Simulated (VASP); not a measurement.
# Na2LiH3 (Immm) in VASP: a series of runs

The runs below take Na2LiH3 through single point, relaxation of cell and atoms, with PBE.

Everything below comes from runs of VASP 6.6.1. Logs are shortened: lines on timing, memory, paths and dates and some standing lists are left out, and cuts for length are marked.

## 1. The cell of the first run

Symmetry: Immm, No. 71, orthorhombic system. The conventional cell has a = 3.233 Å, b = 4.618 Å, c = 9.772 Å, α = 90.00°, β = 90.00°, γ = 90.00°. Li (site symmetry mmm) has 6 H at 2.17 to 2.31 Å within 2.9 Å. Na (site symmetry mm2) has 6 H at 2.28 to 2.44 Å within 3.0 Å. H (site symmetry mmm) has 4 Na at 2.28 Å and 2 Li at 2.31 Å within 3.0 Å. H (site symmetry mm2) has 2 Li at 2.17 Å and 4 Na at 2.31 to 2.44 Å and 1 H at 2.91 Å within 3.0 Å.

## 2. Single point, PBE

Input file INCAR:

```
PREC     = Accurate       # precision mode
ENCUT    = 520            # plane-wave cutoff, eV
EDIFF    = 1E-6           # SCF threshold, eV
ISMEAR   = 0              # smearing method
SIGMA    = 0.02           # smearing width, eV
LREAL    = False          # projectors in reciprocal space
LASPH    = True           # aspherical terms in the spheres
NELM     = 100            # most SCF steps
ALGO     = Normal         # electronic algorithm
ISIF     = 2              # what is computed and relaxed
LWAVE    = False          # write WAVECAR
LCHARG   = False          # write CHGCAR
GGA      = PE             # functional
NBANDS   = 19             # bands
```

Input file KPOINTS:

```
Automatic mesh
0
Gamma
  8 8 8
```

Input file POSCAR:

```
Na2LiH3
1.0
    0.0000000000      2.2860102967     -2.2860102967
   -4.6184430617      0.0000000000      0.0000000000
    2.3092215309      2.3120055311      4.5980158278
Li Na H
1 2 3
Direct
    0.3333333333      0.3333333333      0.6666666667
   -0.0027768223     -0.0027768223     -0.0055536446
    0.6694434890      0.6694434890      0.3388869779
    0.3333333333      0.8333333333      0.6666666667
   -0.0177704815      0.4822295185     -0.0355409630
    0.6844371482      0.1844371482      0.3688742963
```

Potentials or basis: VASP PAW PBE potentials, release 64 (Li_sv, Na_pv, H).

On the command line:

```sh
$ cat potpaw_PBE.64/Li_sv/POTCAR potpaw_PBE.64/Na_pv/POTCAR potpaw_PBE.64/H/POTCAR > POTCAR
$ mpirun -np 1 vasp_std > vasp.out
```

OUTCAR:

```text
PREC = Accurate
   ENCUT = 520
   EDIFF = 1E-6
   ISMEAR = 0
   LREAL = False
   LASPH = True
   NELM = 100
   ISIF = 2
   GGA = PE

 ion  position               nearest neighbor table
   1  0.333  0.333  0.667-
   2  0.997  0.997  0.994-
   3  0.669  0.669  0.339-
   4  0.333  0.833  0.667-
   5  0.982  0.482  0.964-
   6  0.684  0.184  0.369-

  LATTYP: Found a body centered orthorhombic cell.
 ALAT       =     3.2329067653
 B/A-ratio  =     1.4285729212
 C/A-ratio  =     3.0227428848

  Lattice vectors:

 A1 = (  -2.3092215309,  -2.3120055311,  -4.5980158278)
 A2 = (   2.3092215308,  -4.5980158278,  -2.3120055311)
 A3 = (  -2.3092215308,   2.3120055311,   4.5980158278)

Analysis of symmetry for initial positions (statically):
=====================================================================
 Subroutine PRICEL returns:
 Original cell was already a primitive cell.

 Routine SETGRP: Setting up the symmetry group for a
 body centered orthorhombic supercell.

 Subroutine GETGRP returns: Found  8 space group operations
 (whereof  4 operations were pure point group operations)
 out of a pool of  8 trial point group operations.

The static configuration has the point symmetry C_2v.
 The point group associated with its full space group is D_2h.

Analysis of symmetry for dynamics (positions and initial velocities):
=====================================================================
 Subroutine PRICEL returns:
 Original cell was already a primitive cell.

 Routine SETGRP: Setting up the symmetry group for a
 body centered orthorhombic supercell.

 Subroutine GETGRP returns: Found  8 space group operations
 (whereof  4 operations were pure point group operations)
 out of a pool of  8 trial point group operations.

The dynamic configuration has the point symmetry C_2v.
 The point group associated with its full space group is D_2h.

 Subroutine INISYM returns: Found  8 space group operations
 (whereof  4 operations are pure point group operations),
 and found     1 'primitive' translations

----------------------------------------------------------------------------------------

                                     Primitive cell

  volume of cell :      72.9547

  direct lattice vectors                    reciprocal lattice vectors
     0.000000000  2.286010297 -2.286010297     0.000000000  0.291080351 -0.146362998
    -4.618443062  0.000000000  0.000000000    -0.216523185  0.072358676  0.072358676
     2.309221531  2.312005531  4.598015828     0.000000000  0.144717353  0.144717353

  length of vectors
     3.232906765  4.618443062  5.640888512     0.325806534  0.239486629  0.204661243

  position of ions in fractional coordinates (direct lattice)
     0.333333333  0.333333333  0.666666667
     0.997223178  0.997223178  0.994446355
     0.669443489  0.669443489  0.338886978
     0.333333333  0.833333333  0.666666667
     0.982229518  0.482229518  0.964459037
     0.684437148  0.184437148  0.368874296

  ion indices of the primitive-cell ions
   primitive index   ion index
                 1           1
                 2           2
                 3           3
                 4           4
                 5           5
                 6           6

----------------------------------------------------------------------------------------

 KPOINTS: Automatic mesh

Automatic generation of k-mesh.
 Grid dimensions read from file:
 generate k-points for:    8    8    8

 Generating k-lattice:

  Cartesian coordinates                     Fractional coordinates (reciprocal lattice)
     0.000000000  0.036385044 -0.018295375     0.125000000  0.000000000  0.000000000
    -0.027065398  0.009044835  0.009044835     0.000000000  0.125000000  0.000000000
     0.000000000  0.018089669  0.018089669     0.000000000  0.000000000  0.125000000

  Length of vectors
     0.040725817  0.029935829  0.025582655

  Shift w.r.t. Gamma in fractional coordinates (k-lattice)
     0.000000000  0.000000000  0.000000000

 Subroutine IBZKPT returns following result:
 ===========================================

 Found     95 irreducible k-points:

 Following reciprocal coordinates:
            Coordinates               Weight
  0.000000  0.000000  0.000000      1.000000
  0.125000  0.000000 -0.000000      4.000000
  0.250000  0.000000 -0.000000      4.000000
  0.375000  0.000000  0.000000      4.000000
  0.500000  0.000000 -0.000000      2.000000
  0.000000  0.125000  0.000000      4.000000
[... 16 lines left out ...]
  0.125000  0.375000 -0.000000      8.000000
  0.250000  0.375000 -0.000000      8.000000
 [... further k-points ...]
   k-points           NKPTS =     95   k-points in BZ     NKDIM =     95   number of bands    NBANDS=     19
   number of dos      NEDOS =    301   number of ions     NIONS =      6
   total plane-waves  NPLWV =  36288
   dimension x,y,z NGX =    24 NGY =   36 NGZ =   42
   dimension x,y,z NGXF=    48 NGYF=   72 NGZF=   84
   ions per type =               1   2   3
   NGX,Y,Z   is equivalent  to a cutoff of  12.34, 12.96, 12.38 a.u.
   NGXF,Y,Z  is equivalent  to a cutoff of  24.68, 25.92, 24.76 a.u.
 SYSTEM =  unknown system
   PREC   = accura    normal or accurate (medium, high low for compatibility)
   ISTART =      0    job   : 0-new  1-cont  2-samecut
   ICHARG =      2    charge: 1-file 2-atom 10-const
   ISPIN  =      1    spin polarized calculation?
   LNONCOLLINEAR =      F non collinear calculations
   LSORBIT =      F    spin-orbit coupling
   LASPH  =      T    aspherical Exc in radial PAW
   ENCUT  =  520.0 eV  38.22 Ry    6.18 a.u.   6.01  8.59 10.49*2*pi/ulx,y,z
   NELM   =    100;   NELMIN=  2; NELMDL= -5     # of ELM steps
   EDIFF  = 0.1E-05   stopping-criterion for ELM
   LREAL  =      F    real-space projection
   EDIFFG = 0.1E-04   stopping-criterion for IOM
   NSW    =      0    number of steps for IOM
   IBRION =     -1    ionic relax: 0-MD 1-quasi-New 2-CG
   NFREE  =      0    steps in history (QN), initial steepest desc. (CG)
   ISIF   =      2    stress and relaxation
   ISYM   =      2    0-nonsym 1-usesym 2-fastsym
   POTIM  = 0.5000    time-step for ionic-motion
   TEBEG  =    0.0;   TEEND  =   0.0 temperature during run
   PSTRESS=    0.0 pullay stress
   NELECT =      20.0000    total number of electrons
   NUPDOWN=      -1.0000    fix difference up-down
   EMIN   =  10.00;   EMAX   =-10.00  energy-range for DOS
   EFERMI =   0.00;   METHOD = LEGACY
   ISMEAR =     0;   SIGMA  =   0.02  broadening in eV -4-tet -1-fermi 0-gaus
   EFERMI_NEDOS =   21; number of points for ismear=-14 and -15
   IALGO  =     38    algorithm
   IMIX   =      4    mixing-type and parameters
     AMIX     =   0.40;   BMIX     =  1.00
     AMIX_MAG =   1.60;   BMIX_MAG =  1.00
  volume/ion in A,a.u.               =      12.16        82.05
  Fermi-wavevector in a.u.,A,eV,Ry     =   1.063491  2.009706 15.388364  1.131013
  Thomas-Fermi vector in A             =   2.198977
   LORBIT       =      0    0 simple, 1 ext, 2 COOP (PROOUT), +10 PAW based schemes
   GGA     = PE    functional components
   LHFCALC =     F    Hartree Fock is set to
   AEXX    =    0.0000 exact exchange contribution
   IVDW    =     0    specifies the selected vdW correction
   LEPSILON=     F    determine dielectric tensor
   LRPA    =     F    only Hartree local field effects (RPA)
 non-spin polarized calculation
 Gauss-broadening in eV      SIGMA  =   0.02
  energy-cutoff  :      520.00
  volume of cell :       72.95
 maximum number of plane-waves:      1980
   NGX = 13   NGY = 17   NGZ = 21

 number of electron      20.0000015 magnetization

 Free energy of the ion-electron system (eV)
  ---------------------------------------------------
  ext. energy  EPLUGINS =         0.00000000
  ---------------------------------------------------
  free energy    TOTEN  =       -16.05274534 eV

  energy without entropy =      -16.05274534  energy(sigma->0) =      -16.05274534

 E-fermi :  -0.6307     XC(G=0):  -7.9506

 val. band max:       -0.7970304716   @ k =   0.5000   0.5000   0.2500
 cond. band min:       3.0856571540   @ k =   0.0000   0.5000   0.0000
 fundamental gap:      3.8826876257
 Fermi energy:        -0.6306599620

 k-point     1 :       0.0000    0.0000    0.0000
  band No.  band energies     occupation
      1     -45.3995      2.00000
      2     -22.9965      2.00000
      3     -22.9876      2.00000
      4     -22.9420      2.00000
      5     -22.9319      2.00000
      6     -22.9257      2.00000
[... 11 lines left out ...]
     18      12.2417      0.00000
     19      12.8422      0.00000

 k-point     2 :       0.1250    0.0000   -0.0000
  band No.  band energies     occupation
      1     -45.3990      2.00000
      2     -22.9937      2.00000
      3     -22.9842      2.00000
      4     -22.9547      2.00000
      5     -22.9368      2.00000
      6     -22.9327      2.00000
[... 11 lines left out ...]
     18      13.3621      0.00000
     19      13.5388      0.00000

 k-point     3 :       0.2500    0.0000   -0.0000
  band No.  band energies     occupation
      1     -45.3978      2.00000
      2     -22.9914      2.00000
      3     -22.9829      2.00000
      4     -22.9751      2.00000
      5     -22.9617      2.00000
      6     -22.9354      2.00000
[... 11 lines left out ...]
     18      10.9889      0.00000
     19      12.6537      0.00000

 k-point     4 :       0.3750    0.0000    0.0000
  band No.  band energies     occupation
      1     -45.3967      2.00000
      2     -23.0116      2.00000
      3     -23.0078      2.00000
      4     -22.9657      2.00000
      5     -22.9630      2.00000
      6     -22.9411      2.00000
[... 407 lines left out ...]
     18      12.9673      0.00000
     19      12.9876      0.00000

 k-point    23 :       0.1250    0.3750   -0.0000
  band No.  band energies     occupation
      1     -45.3989      2.00000
      2     -22.9998      2.00000
      3     -22.9832      2.00000
      4     -22.9550      2.00000
      5     -22.9416      2.00000
      6     -22.9338      2.00000
[... 11 lines left out ...]
     18      11.9954      0.00000
     19      13.2684      0.00000

 k-point    24 :       0.2500    0.3750   -0.0000
  band No.  band energies     occupation
      1     -45.3978      2.00000
      2     -22.9954      2.00000
      3     -22.9887      2.00000
      4     -22.9805      2.00000
      5     -22.9532      2.00000
      6     -22.9369      2.00000
[... 11 lines left out ...]
     18      10.8525      0.00000
     19      12.9041      0.00000

 [... further k-points ...]

------------------------ aborting loop because EDIFF is reached ----------------------------------------

  FORCE on cell =-STRESS in cart. coord.  units (eV):
  Direction    XX          YY          ZZ          XY          YZ          ZX
  --------------------------------------------------------------------------------------
  -------------------------------------------------------------------------------------
  Total        0.0332347     -0.0591568     -0.0591568     -0.0000000      0.0009232     -0.0000000
  in kB        0.7298757     -1.2991591     -1.2991591     -0.0000000      0.0202751     -0.0000000
  external PRESSURE =      -0.6228142 kB  Pullay stress =       0.0000000 kB

 VOLUME and BASIS-vectors are now :
 -----------------------------------------------------------------------------
  energy-cutoff  :      520.00
  volume of cell :       72.95
      direct lattice vectors                 reciprocal lattice vectors
     0.000000000  2.286010297 -2.286010297     0.000000000  0.291080351 -0.146362998
    -4.618443062  0.000000000  0.000000000    -0.216523185  0.072358676  0.072358676
     2.309221531  2.312005531  4.598015828     0.000000000  0.144717353  0.144717353

 POSITION                                       TOTAL-FORCE (eV/Angst)
 -----------------------------------------------------------------------------------
      0.00000      2.30334      2.30334         0.000000     -0.000000      0.000000
     -2.30922      4.57883      2.29282         0.000000      0.002543      0.002543
     -2.30922      2.31386      0.02785        -0.000000     -0.002543     -0.002543
     -2.30922      2.30334      2.30334         0.000000     -0.000000      0.000000
      0.00000      4.47522      2.18921        -0.000000     -0.000446     -0.000446
     -0.00000      2.41747      0.13146         0.000000      0.000446      0.000446
 -----------------------------------------------------------------------------------
    total drift:                                0.000000      0.000000      0.000000

  FREE ENERGIE OF THE ION-ELECTRON SYSTEM (eV)
  ---------------------------------------------------
  free  energy   TOTEN  =       -16.0527453396 eV

  energy  without entropy=      -16.0527453396  energy(sigma->0) =      -16.05274534
```

It took 36 s on 1 thread of Intel Xeon 6975P-C (Granite Rapids), shared host; peak memory 0.25 GiB.

What came out:

```
Free energy            : -16.0527 eV
Largest force          : 0.004 eV/Å
Band gap on the k mesh : 3.88 eV (least direct gap 4.08 eV)
```

Forces on the atoms (eV/Å):
```
Li   0.000  0.000  0.000
Na   0.000  0.003  0.003
Na   0.000 -0.003 -0.003
H    0.000  0.000  0.000
H    0.000  0.000  0.000
H    0.000  0.000  0.000
```

Caveat: the cutoff is under 1.25 times the usual one of these potentials, so pressure, stress and relaxed cells hold a basis-set (Pulay) error.

## 3. Relaxation of cell and atoms, PBE

This run uses another cell than the first one, of 11.83 Å³/atom.

Input file INCAR:

```
  ALGO = Normal
  EDIFF = 1E-6
  EDIFFG = -0.015
  ENCUT = 600
  GGA = PE
  IBRION = 2
  ISIF = 3
  ISMEAR = 0
  LASPH = T
  LCHARG = F
  LREAL = F
  LWAVE = F
  NELM = 100
  NSW = 80
  PREC = Accurate
  SIGMA = 0.02
```

Input file KPOINTS:

```
k-points
0
Gamma
  8 8 8
```

Input file POSCAR:

```
Na2LiH3
1.0
    0.0000000000      2.2782548742     -2.2782548742
   -4.5565097483      0.0000000000      0.0000000000
    2.2782548742      2.2782548742      4.5565097483
Li Na H
1 2 3
Direct
    0.3333333333      0.3333333333      0.6666666667
    0.0000000000      0.0000000000      0.0000000000
    0.6666666667      0.6666666667      0.3333333333
    0.3333333333      0.8333333333      0.6666666667
    0.0000000000      0.5000000000      0.0000000000
    0.6666666667      0.1666666667      0.3333333333
```

Potentials or basis: VASP PAW PBE potentials, release 64 (Li_sv, Na_pv, H).

On the command line:

```sh
$ cat potpaw_PBE.64/Li_sv/POTCAR potpaw_PBE.64/Na_pv/POTCAR potpaw_PBE.64/H/POTCAR > POTCAR
$ mpirun -np 1 vasp_std > vasp.out
```

It took 3.5 min on 1 thread of Intel Xeon 6975P-C (Granite Rapids), shared host; peak memory 0.28 GiB.

It converged, with:

```yaml
Free_energy: -16.0525 eV
Relaxed_volume: 12.14 Å³/atom
Relaxed_cell: a = 3.228 Å, b = 4.626 Å, c = 5.637 Å, α = 114.22°, β = 106.64°, γ = 90.00°
Space_group_after_relaxing_to_0.1_Å: Immm (No. 71)
Energy_gained_by_relaxing: 13.9 meV/atom
Ionic_steps: 10
Pressure_after_relaxing: 0.0 GPa
Largest_force_after_relaxing: 0.007 eV/Å
Band_gap_on_the_k_mesh: 3.88 eV (least direct gap 4.08 eV)
```

Forces in eV/Å, atoms in the order of the input:
```
Li   0.000  0.000  0.000
Na   0.000  0.005  0.005
Na   0.000 -0.005 -0.005
H    0.000  0.000  0.000
H    0.000  0.001  0.001
H    0.000 -0.001 -0.001
```

Stress tensor (GPa, compression positive):
```
 0.11  0.00  0.00
 0.00  0.01 -0.01
 0.00 -0.01  0.01
```

The path:
```
step  energy change (eV)  largest force (eV/Å)  pressure (GPa)  volume (Å³)
   1              0.0000                0.4368            1.12        70.95
   2             -0.0227                0.3735            0.62        71.80
   3             -0.0539                0.2538           -0.08        73.55
   4             -0.0629                0.0422           -1.32        77.14
   5             -0.0673                0.1132           -0.92        75.84
   6             -0.0768                0.0721           -0.61        74.76
   7             -0.0831                0.0290            0.03        72.79
   8             -0.0831                0.0267           -0.02        72.94
   9             -0.0833                0.0154            0.05        72.90
  10             -0.0834                0.0071            0.04        72.87
```

Final structure:
```yaml
crystal:
  lattice:
    - [0.00000, 2.28227, -2.28227]
    - [-4.62574, 0.00000, 0.00000]
    - [2.31287, 2.31005, 4.59232]
  atoms:
    - { symbol: Li, position: [0.33333, 0.33333, 0.66667] }
    - { symbol: Na, position: [0.99717, 0.99717, 0.99435] }
    - { symbol: Na, position: [0.66949, 0.66949, 0.33899] }
    - { symbol: H, position: [0.33333, 0.83333, 0.66667] }
    - { symbol: H, position: [0.98211, 0.48211, 0.96421] }
    - { symbol: H, position: [0.68456, 0.18456, 0.36912] }
```

Levels at points of the mesh, in eV from the valence-band top:
```csv
k point,band 7,band 8,band 9,band 10,band 11,band 12,band 13,band 14
"(0.00, 0.00, 0.00)",-22.13,-4.13,-0.81,-0.19,4.86,5.62,6.18,6.24
"(0.50, 0.00, 0.00)",-22.13,-1.62,-1.04,-0.16,4.12,6.03,6.28,6.90
"(0.00, 0.50, 0.00)",-22.13,-2.47,-2.44,-1.29,3.88,6.69,7.67,9.94
"(0.50, 0.50, 0.00)",-22.14,-1.37,-0.72,-0.15,3.94,4.70,5.51,6.65
"(0.00, 0.00, 0.50)",-22.13,-2.93,-2.83,-0.24,4.03,7.35,8.73,9.47
```

Caveat: the cutoff is under 1.25 times the usual one of these potentials, so pressure, stress and relaxed cells hold a basis-set (Pulay) error.
